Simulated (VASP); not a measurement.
# ZrSiRu (P-62m) in VASP: notebook

The runs below take ZrSiRu through single point, relaxation of cell and atoms, with PBEsol.

All numbers are computed with VASP 6.6.1; they aren't measurements. Logs are shortened: lines on timing, memory, paths and dates and some standing lists are left out, and cuts for length are marked.

## Step 1: The cell of the first run

The structure is hexagonal, space group P-62m (No. 189). Conventional cell: a = 6.696 Å, b = 6.696 Å, c = 3.721 Å, α = 90.00°, β = 90.00°, γ = 120.00°. Zr (site symmetry m2m) has 6 Si at 2.74 to 3.92 Å and 6 Ru at 2.95 to 3.05 Å and 6 Zr at 3.49 to 3.72 Å within 4.0 Å. Within 3.3 Å of Si (site symmetry -62m) lie 6 Ru at 2.48 Å and 3 Zr at 2.78 Å. Within 3.4 Å of Si (site symmetry -6) lie 3 Ru at 2.58 Å and 6 Zr at 2.74 Å. Within 3.3 Å of Ru (site symmetry m2m) lie 4 Si at 2.48 to 2.58 Å and 2 Ru at 2.83 Å and 6 Zr at 2.95 to 3.05 Å.

## Step 2: Single point, PBEsol (16.05 Å³/atom)

INCAR

```
PREC = Accurate ; ENCUT = 520
EDIFF = 1E-6 ; ISMEAR = 0
SIGMA = 0.1 ; LREAL = F
LASPH = T ; NELM = 100
ALGO = Fast ; ISIF = 2
LWAVE = F ; LCHARG = F
GGA = PS ; NBANDS = 55
```

KPOINTS

```
regular mesh
0
Gamma
  6 6 10
```

POSCAR

```
ZrSiRu
1.0
    6.6957514828      0.0000000000      0.0000000000
   -3.3478757414      5.7986908815      0.0000000000
    0.0000000000      0.0000000000      3.7211313527
Zr Si Ru
3 3 3
Direct
    0.5854866565      0.0000000000      0.5000000000
    0.4145133435      0.4145133435      0.5000000000
    0.0000000000      0.5854866565      0.5000000000
    0.0000000000      0.0000000000      0.5000000000
    0.3333333333      0.6666666667      0.0000000000
    0.6666666667      0.3333333333      0.0000000000
    0.2437802040      0.0000000000      0.0000000000
    0.7562197960      0.7562197960      0.0000000000
    0.0000000000      0.2437802040      0.0000000000
```

Potentials or basis: VASP PAW PBE potentials, release 64 (Zr_sv, Si, Ru_pv).

On the command line:

```console
$ cat potpaw_PBE.64/Zr_sv/POTCAR potpaw_PBE.64/Si/POTCAR potpaw_PBE.64/Ru_pv/POTCAR > POTCAR
$ mpirun -np 1 vasp_std > vasp.out
```

OUTCAR:

```text
PREC = Accurate
   ENCUT = 520
   EDIFF = 1E-6
   ISMEAR = 0
   LREAL = F
   LASPH = T
   NELM = 100
   ISIF = 2
   GGA = PS

 ion  position               nearest neighbor table
   1  0.585  0.000  0.500-   6 2.74   6 2.74   5 2.74   5 2.74   4 2.78   7 2.95   7 2.95   9 3.05
                             8 3.05   8 3.05   9 3.05   3 3.49   2 3.49   2 3.49   3 3.49
   2  0.415  0.415  0.500-   5 2.74   5 2.74   6 2.74   6 2.74   4 2.78   8 2.95   8 2.95   7 3.05
                             7 3.05   9 3.05   9 3.05   1 3.49   1 3.49   3 3.49   3 3.49
   3  0.000  0.585  0.500-   5 2.74   5 2.74   6 2.74   6 2.74   4 2.78   9 2.95   9 2.95   7 3.05
                             7 3.05   8 3.05   8 3.05   1 3.49   1 3.49   2 3.49   2 3.49
   4  0.000  0.000  0.500-   8 2.48   9 2.48   8 2.48   9 2.48   7 2.48   7 2.48   2 2.78   3 2.78
                             1 2.78
   5  0.333  0.667  0.000-   7 2.58   9 2.58   8 2.58   3 2.74   3 2.74   1 2.74   1 2.74   2 2.74
                             2 2.74
   6  0.667  0.333  0.000-   9 2.58   7 2.58   8 2.58   1 2.74   1 2.74   3 2.74   3 2.74   2 2.74
                             2 2.74
   7  0.244  0.000  0.000-   4 2.48   4 2.48   5 2.58   6 2.58   9 2.83   8 2.83   1 2.95   1 2.95
                             3 3.05   2 3.05   3 3.05   2 3.05
   8  0.756  0.756  0.000-   4 2.48   4 2.48   6 2.58   5 2.58   9 2.83   7 2.83   2 2.95   2 2.95
                             1 3.05   1 3.05   3 3.05   3 3.05
   9  0.000  0.244  0.000-   4 2.48   4 2.48   6 2.58   5 2.58   8 2.83   7 2.83   3 2.95   3 2.95
                             1 3.05   1 3.05   2 3.05   2 3.05

  LATTYP: Found a hexagonal cell.
 ALAT       =     6.6957514828
 C/A-ratio  =     0.5557451411

  Lattice vectors:

 A1 = (   6.6957514828,   0.0000000000,   0.0000000000)
 A2 = (  -3.3478757414,   5.7986908815,   0.0000000000)
 A3 = (   0.0000000000,   0.0000000000,   3.7211313527)

Analysis of symmetry for initial positions (statically):
=====================================================================
 Subroutine PRICEL returns:
 Original cell was already a primitive cell.

 Routine SETGRP: Setting up the symmetry group for a
 hexagonal supercell.

 Subroutine GETGRP returns: Found 12 space group operations
 (whereof 12 operations were pure point group operations)
 out of a pool of 24 trial point group operations.

The static configuration has the point symmetry D_3h.

Analysis of symmetry for dynamics (positions and initial velocities):
=====================================================================
 Subroutine PRICEL returns:
 Original cell was already a primitive cell.

 Routine SETGRP: Setting up the symmetry group for a
 hexagonal supercell.

 Subroutine GETGRP returns: Found 12 space group operations
 (whereof 12 operations were pure point group operations)
 out of a pool of 24 trial point group operations.

The dynamic configuration has the point symmetry D_3h.
[... 129 lines left out ...]
   EFERMI_NEDOS =   21; number of points for ismear=-14 and -15
   IALGO  =     68    algorithm
   IMIX   =      4    mixing-type and parameters
     AMIX     =   0.40;   BMIX     =  1.00
     AMIX_MAG =   1.60;   BMIX_MAG =  1.00
  volume/ion in A,a.u.               =      16.05       108.33
  Fermi-wavevector in a.u.,A,eV,Ry     =   1.398152  2.642123 26.597045  1.954828
  Thomas-Fermi vector in A             =   2.521338
   LORBIT       =      0    0 simple, 1 ext, 2 COOP (PROOUT), +10 PAW based schemes
   GGA     = PS    functional components
   LHFCALC =     F    Hartree Fock is set to
   AEXX    =    0.0000 exact exchange contribution
   IVDW    =     0    specifies the selected vdW correction
   LEPSILON=     F    determine dielectric tensor
   LRPA    =     F    only Hartree local field effects (RPA)
 non-spin polarized calculation
 RMM-DIIS sequential band-by-band and
 Gauss-broadening in eV      SIGMA  =   0.10
  energy-cutoff  :      520.00
  volume of cell :      144.48
 maximum number of plane-waves:      3920
 NGX is ok and might be reduce to    50
   NGX = 25   NGY = 25   NGZ = 13

 number of electron      89.9999998 magnetization

 Free energy of the ion-electron system (eV)
  ---------------------------------------------------
  ext. energy  EPLUGINS =         0.00000000
  ---------------------------------------------------
  free energy    TOTEN  =       -83.75398052 eV

  energy without entropy =      -83.72457231  energy(sigma->0) =      -83.73927641

 E-fermi :  10.7024     XC(G=0): -12.3551

 val. band max:       10.6974368123   @ k =   0.1667   0.0000   0.1000
 cond. band min:      10.7100210657   @ k =   0.3333   0.0000   0.4000
 fundamental gap:      0.0125842534
 Fermi energy:        10.7024152496

 k-point     1 :       0.0000    0.0000    0.0000
  band No.  band energies     occupation
      1     -38.0171      2.00000
      2     -37.9915      2.00000
      3     -37.9915      2.00000
      4     -31.9610      2.00000
      5     -31.7985      2.00000
      6     -31.7985      2.00000
[... 1381 lines left out ...]
     54      13.2341      0.00000
     55      13.8860      0.00000

 [... further k-points ...]

------------------------ aborting loop because EDIFF is reached ----------------------------------------

  FORCE on cell =-STRESS in cart. coord.  units (eV):
  Direction    XX          YY          ZZ          XY          YZ          ZX
  --------------------------------------------------------------------------------------
  -------------------------------------------------------------------------------------
  Total       -5.0462258     -5.0462258     -5.0174427      0.0000000      0.0000000     -0.0000000
  in kB      -55.9593902    -55.9593902    -55.6402050      0.0000000      0.0000000     -0.0000000
  external PRESSURE =     -55.8529951 kB  Pullay stress =       0.0000000 kB

 VOLUME and BASIS-vectors are now :
 -----------------------------------------------------------------------------
  energy-cutoff  :      520.00
  volume of cell :      144.48
      direct lattice vectors                 reciprocal lattice vectors
     6.695751483  0.000000000  0.000000000     0.149348434  0.086226359  0.000000000
    -3.347875741  5.798690881  0.000000000     0.000000000  0.172452717  0.000000000
     0.000000000  0.000000000  3.721131353     0.000000000  0.000000000  0.268735475

 POSITION                                       TOTAL-FORCE (eV/Angst)
 -----------------------------------------------------------------------------------
      3.92027      0.00000      1.86057         0.000547      0.000000      0.000000
      1.38774      2.40363      1.86057        -0.000273     -0.000474      0.000000
     -1.96014      3.39506      1.86057        -0.000273      0.000474      0.000000
      0.00000      0.00000      1.86057        -0.000000      0.000000      0.000000
     -0.00000      3.86579      0.00000        -0.000000      0.000000      0.000000
      3.34788      1.93290      0.00000        -0.000000      0.000000      0.000000
      1.63229      0.00000      0.00000         0.002886      0.000000      0.000000
      2.53173      4.38508      0.00000        -0.001443     -0.002500     -0.000000
     -0.81615      1.41361      0.00000        -0.001443      0.002500     -0.000000
 -----------------------------------------------------------------------------------
    total drift:                                0.000001      0.000002     -0.000000

  FREE ENERGIE OF THE ION-ELECTRON SYSTEM (eV)
  ---------------------------------------------------
  free  energy   TOTEN  =       -83.7539805216 eV

  energy  without entropy=      -83.7245723054  energy(sigma->0) =      -83.73927641
```

It took 6.6 min on 1 thread of Intel Xeon Platinum 8488C (Sapphire Rapids), shared host; peak memory 0.43 GiB.

What came out:

```
Free energy            : -83.7540 eV
Pressure               : -5.6 GPa
Band gap on the k mesh : zero (bands 45 and 46 overlap by 1.31 eV)
```

Forces on the atoms (eV/Å):
```
Zr   0.001  0.000  0.000
Zr   0.000  0.000  0.000
Zr   0.000  0.000  0.000
Si   0.000  0.000  0.000
Si   0.000  0.000  0.000
Si   0.000  0.000  0.000
Ru   0.003  0.000  0.000
Ru  -0.001 -0.003  0.000
Ru  -0.001  0.003  0.000
```

Caveat: the cell stands under tension; the PAW data sets were made with another functional, which shifts forces and pressure a little.

## Step 3: Single point, PBEsol (16.52 Å³/atom)

This run uses another cell than the first one, of 16.52 Å³/atom.

INCAR

```
SYSTEM = ZrSiRu
PREC     = Accurate       ! precision mode
ENCUT    = 520            ! plane-wave cutoff, eV
EDIFF    = 1E-6           ! SCF threshold, eV
ISMEAR   = 0              ! smearing method
SIGMA    = 0.1            ! smearing width, eV
LREAL    = .FALSE.        ! projectors in reciprocal space
LASPH    = .TRUE.         ! aspherical terms in the spheres
NELM     = 80             ! most SCF steps
ALGO     = Fast           ! electronic algorithm
ISIF     = 2              ! what is computed and relaxed
LWAVE    = .FALSE.        ! write WAVECAR
LCHARG   = .TRUE.         ! write CHGCAR
GGA      = PS             ! functional
LELF     = .TRUE.         ! ELF
LVHAR    = .TRUE.       
NBANDS   = 55             ! bands
```

KPOINTS

```
Automatic mesh
0
G
  6 6 10
  0 0 0
```

POSCAR

```
ZrSiRu
1.0
    6.7567576244      0.0000000000      0.0000000000
   -3.3783788122      5.8515237499      0.0000000000
    0.0000000000      0.0000000000      3.7606733514
Zr Si Ru
3 3 3
Direct
    0.5856075476      0.0000000000      0.5000000000
    0.4143924524      0.4143924524      0.5000000000
    0.0000000000      0.5856075476      0.5000000000
    0.0000000000      0.0000000000      0.5000000000
    0.3333333333      0.6666666667      0.0000000000
    0.6666666667      0.3333333333      0.0000000000
    0.2431665134      0.0000000000      0.0000000000
    0.7568334866      0.7568334866      0.0000000000
    0.0000000000      0.2431665134      0.0000000000
```

Potentials or basis: VASP PAW PBE potentials, release 64 (Zr_sv, Si, Ru_pv).

On the command line:

```console
$ cat potpaw_PBE.64/Zr_sv/POTCAR potpaw_PBE.64/Si/POTCAR potpaw_PBE.64/Ru_pv/POTCAR > POTCAR
$ mpirun -np 1 vasp_std > vasp.out
```

Wall time 7.1 min (1 thread of Intel Xeon Platinum 8488C (Sapphire Rapids), shared host); peak memory 0.44 GiB.

It converged, with:

| Property | Result |
| --- | --- |
| Free energy | -83.5432 eV |
| Pressure | -10.5 GPa |
| Largest force | 0.004 eV/Å |
| Band gap on the k mesh | zero (bands 45 and 46 overlap by 1.27 eV) |

Forces on the atoms (eV/Å):
```
Zr   0.001  0.000  0.000
Zr  -0.001 -0.001  0.000
Zr  -0.001  0.001  0.000
Si   0.000  0.000  0.000
Si   0.000  0.000  0.000
Si   0.000  0.000  0.000
Ru   0.004  0.000  0.000
Ru  -0.002 -0.004  0.000
Ru  -0.002  0.004  0.000
```

Levels at points of the mesh, in eV from the Fermi level:
| k point | band 43 | band 44 | band 45 | band 46 | band 47 | band 48 |
| --- | --- | --- | --- | --- | --- | --- |
| (0.00, 0.00, 0.00) | -0.10 | 0.20 | 0.28 | 0.28 | 0.55 | 0.58 |
| (0.50, 0.00, 0.00) | -0.90 | -0.70 | -0.13 | 0.17 | 0.55 | 0.73 |
| (0.00, 0.00, 0.50) | -0.88 | -0.78 | -0.78 | -0.31 | -0.31 | 0.69 |
| (0.50, 0.00, 0.50) | -1.08 | -0.99 | -0.96 | -0.54 | -0.48 | 0.72 |

Caveat: the cell stands under tension; the PAW data sets were made with another functional, which shifts forces and pressure a little.

## Step 4: Relaxation of cell and atoms, PBEsol

This run uses another cell than the first one, of 15.78 Å³/atom.

INCAR

```
SYSTEM = ZrSiRu
PREC     = Accurate       ! precision mode
ENCUT    = 600            ! plane-wave cutoff, eV
EDIFF    = 1E-7           ! SCF threshold, eV
ISMEAR   = 0              ! smearing method
SIGMA    = 0.1            ! smearing width, eV
LREAL    = .FALSE.        ! projectors in reciprocal space
LASPH    = .TRUE.         ! aspherical terms in the spheres
NELM     = 100            ! most SCF steps
ALGO     = Fast           ! electronic algorithm
ISIF     = 3              ! what is computed and relaxed
LWAVE    = .FALSE.        ! write WAVECAR
LCHARG   = .FALSE.        ! write CHGCAR
GGA      = PS             ! functional
IBRION   = 2              ! ionic algorithm
NSW      = 100            ! ionic steps
EDIFFG   = -0.05          ! ionic threshold
```

KPOINTS

```
regular mesh
0
G
  6 6 6
  0 0 0
```

POSCAR

```
ZrSiRu
1.0
    6.6838000000      0.0000000000      0.0000000000
   -3.3419000000      5.7883405938      0.0000000000
    0.0000000000      0.0000000000      3.6717000000
Zr Si Ru
3 3 3
Direct
    0.5800000000      0.0000000000      0.5000000000
    0.4200000000      0.4200000000      0.5000000000
    0.0000000000      0.5800000000      0.5000000000
    0.0000000000      0.0000000000      0.5000000000
    0.3333333333      0.6666666667      0.0000000000
    0.6666666667      0.3333333333      0.0000000000
    0.2480000000      0.0000000000      0.0000000000
    0.7520000000      0.7520000000      0.0000000000
    0.0000000000      0.2480000000      0.0000000000
```

On the command line:

```console
$ cat potpaw_PBE.64/Zr_sv/POTCAR potpaw_PBE.64/Si/POTCAR potpaw_PBE.64/Ru_pv/POTCAR > POTCAR
$ mpirun -np 1 vasp_std > vasp.out
```

It took 36 min on 1 thread of Intel Xeon Platinum 8488C (Sapphire Rapids), shared host; peak memory 0.46 GiB.

It converged, with:

| Property | Result |
| --- | --- |
| Free energy | -83.8780 eV |
| Relaxed volume | 15.58 Å³/atom |
| Relaxed cell | a = 6.646 Å, b = 6.646 Å, c = 3.666 Å, α = 90.00°, β = 90.00°, γ = 120.00° |
| Space group after relaxing (to 0.1 Å) | P-62m (No. 189) |
| Energy gained by relaxing | 7.5 meV/atom |
| Ionic steps | 8 |
| Pressure after relaxing | 0.1 GPa |
| Largest force after relaxing | 0.036 eV/Å |
| Band gap on the k mesh | zero (bands 45 and 46 overlap by 1.29 eV) |

Forces in eV/Å, atoms in the order of the input:
```
Zr   0.004  0.000  0.000
Zr  -0.002 -0.003  0.000
Zr  -0.002  0.003  0.000
Si   0.000  0.000  0.000
Si   0.000  0.000  0.000
Si   0.000  0.000  0.000
Ru  -0.036  0.000  0.000
Ru   0.018  0.031  0.000
Ru   0.018 -0.031  0.000
```

The path:
| step | energy change (eV) | largest force (eV/Å) | pressure (GPa) | volume (Å³) |
| --- | --- | --- | --- | --- |
| 1 | 0.0000 | 0.6419 | -2.65 | 142.05 |
| 2 | 0.0001 | 0.1400 | 5.74 | 136.74 |
| 3 | -0.0464 | 0.3110 | 1.37 | 139.34 |
| 4 | -0.0635 | 0.1335 | -0.22 | 140.53 |
| 5 | -0.0643 | 0.1005 | 0.04 | 140.32 |
| 6 | -0.0660 | 0.0714 | -0.16 | 140.43 |
| 7 | -0.0670 | 0.0428 | -0.45 | 140.60 |
| 8 | -0.0677 | 0.0358 | 0.06 | 140.25 |

Final structure:
```yaml
crystal:
  lattice:
    - [6.64631, 0.00000, 0.00000]
    - [-3.32315, 5.75587, 0.00000]
    - [0.00000, 0.00000, 3.66620]
  atoms:
    - { symbol: Zr, position: [0.58544, 0.00000, 0.50000] }
    - { symbol: Zr, position: [0.41456, 0.41456, 0.50000] }
    - { symbol: Zr, position: [0.00000, 0.58544, 0.50000] }
    - { symbol: Si, position: [0.00000, 0.00000, 0.50000] }
    - { symbol: Si, position: [0.33333, 0.66667, 0.00000] }
    - { symbol: Si, position: [0.66667, 0.33333, 0.00000] }
    - { symbol: Ru, position: [0.24374, 0.00000, 0.00000] }
    - { symbol: Ru, position: [0.75626, 0.75626, 0.00000] }
    - { symbol: Ru, position: [0.00000, 0.24374, 0.00000] }
```

Levels at points of the mesh, in eV from the Fermi level:
```
           k point  band 43  band 44  band 45  band 46  band 47  band 48
(0.00, 0.00, 0.00)    -0.27     0.14     0.14     0.26     0.47     0.50
(0.50, 0.00, 0.00)    -1.12    -0.85    -0.31     0.07     0.46     0.69
(0.00, 0.00, 0.50)    -1.11    -0.95    -0.95    -0.47    -0.47     0.61
(0.50, 0.00, 0.50)    -1.34    -1.23    -1.14    -0.69    -0.64     0.62
```

Caveat: the PAW data sets were made with another functional, which shifts forces and pressure a little; the relaxation stopped at a loose force limit of 0.05 eV/Å, so its end isn't a converged minimum.

## Step 5: Summary

```csv
task,cell,k mesh,cutoff (eV),gap on the mesh (eV),pressure (GPa)
single point,"a = 6.696, b = 6.696, c = 3.721 Å, angles 90.0, 90.0, 120.0°, 9 atoms, atomic positions A",6 × 6 × 10,520,none,-5.6
single point,"a = 6.757, b = 6.757, c = 3.761 Å, angles 90.0, 90.0, 120.0°, 9 atoms, atomic positions B",6 × 6 × 10,520,none,-10.5
relaxation of cell and atoms,"relaxed from a = 6.684, b = 6.684, c = 3.672 Å, angles 90.0, 90.0, 120.0°, 9 atoms, atomic positions C",6 × 6 × 6,600,none,0.1
```

Alike in all rows: level PBEsol; potentials or basis VASP PAW PBE potentials, release 64 (Zr_sv, Si, Ru_pv); no spin polarisation; smearing gaussian 0.1 eV.

Caveats: the PAW data sets were made with another functional, which shifts forces and pressure a little; the cell stands under tension (at least some runs); the relaxation stopped at a loose force limit of 0.05 eV/Å, so its end isn't a converged minimum (at least some runs).

Total energies depend on the potentials used, so only differences within one code and one set of settings carry meaning.

The gap in the log of VASP goes by the Fermi energy; the results here count the filled bands.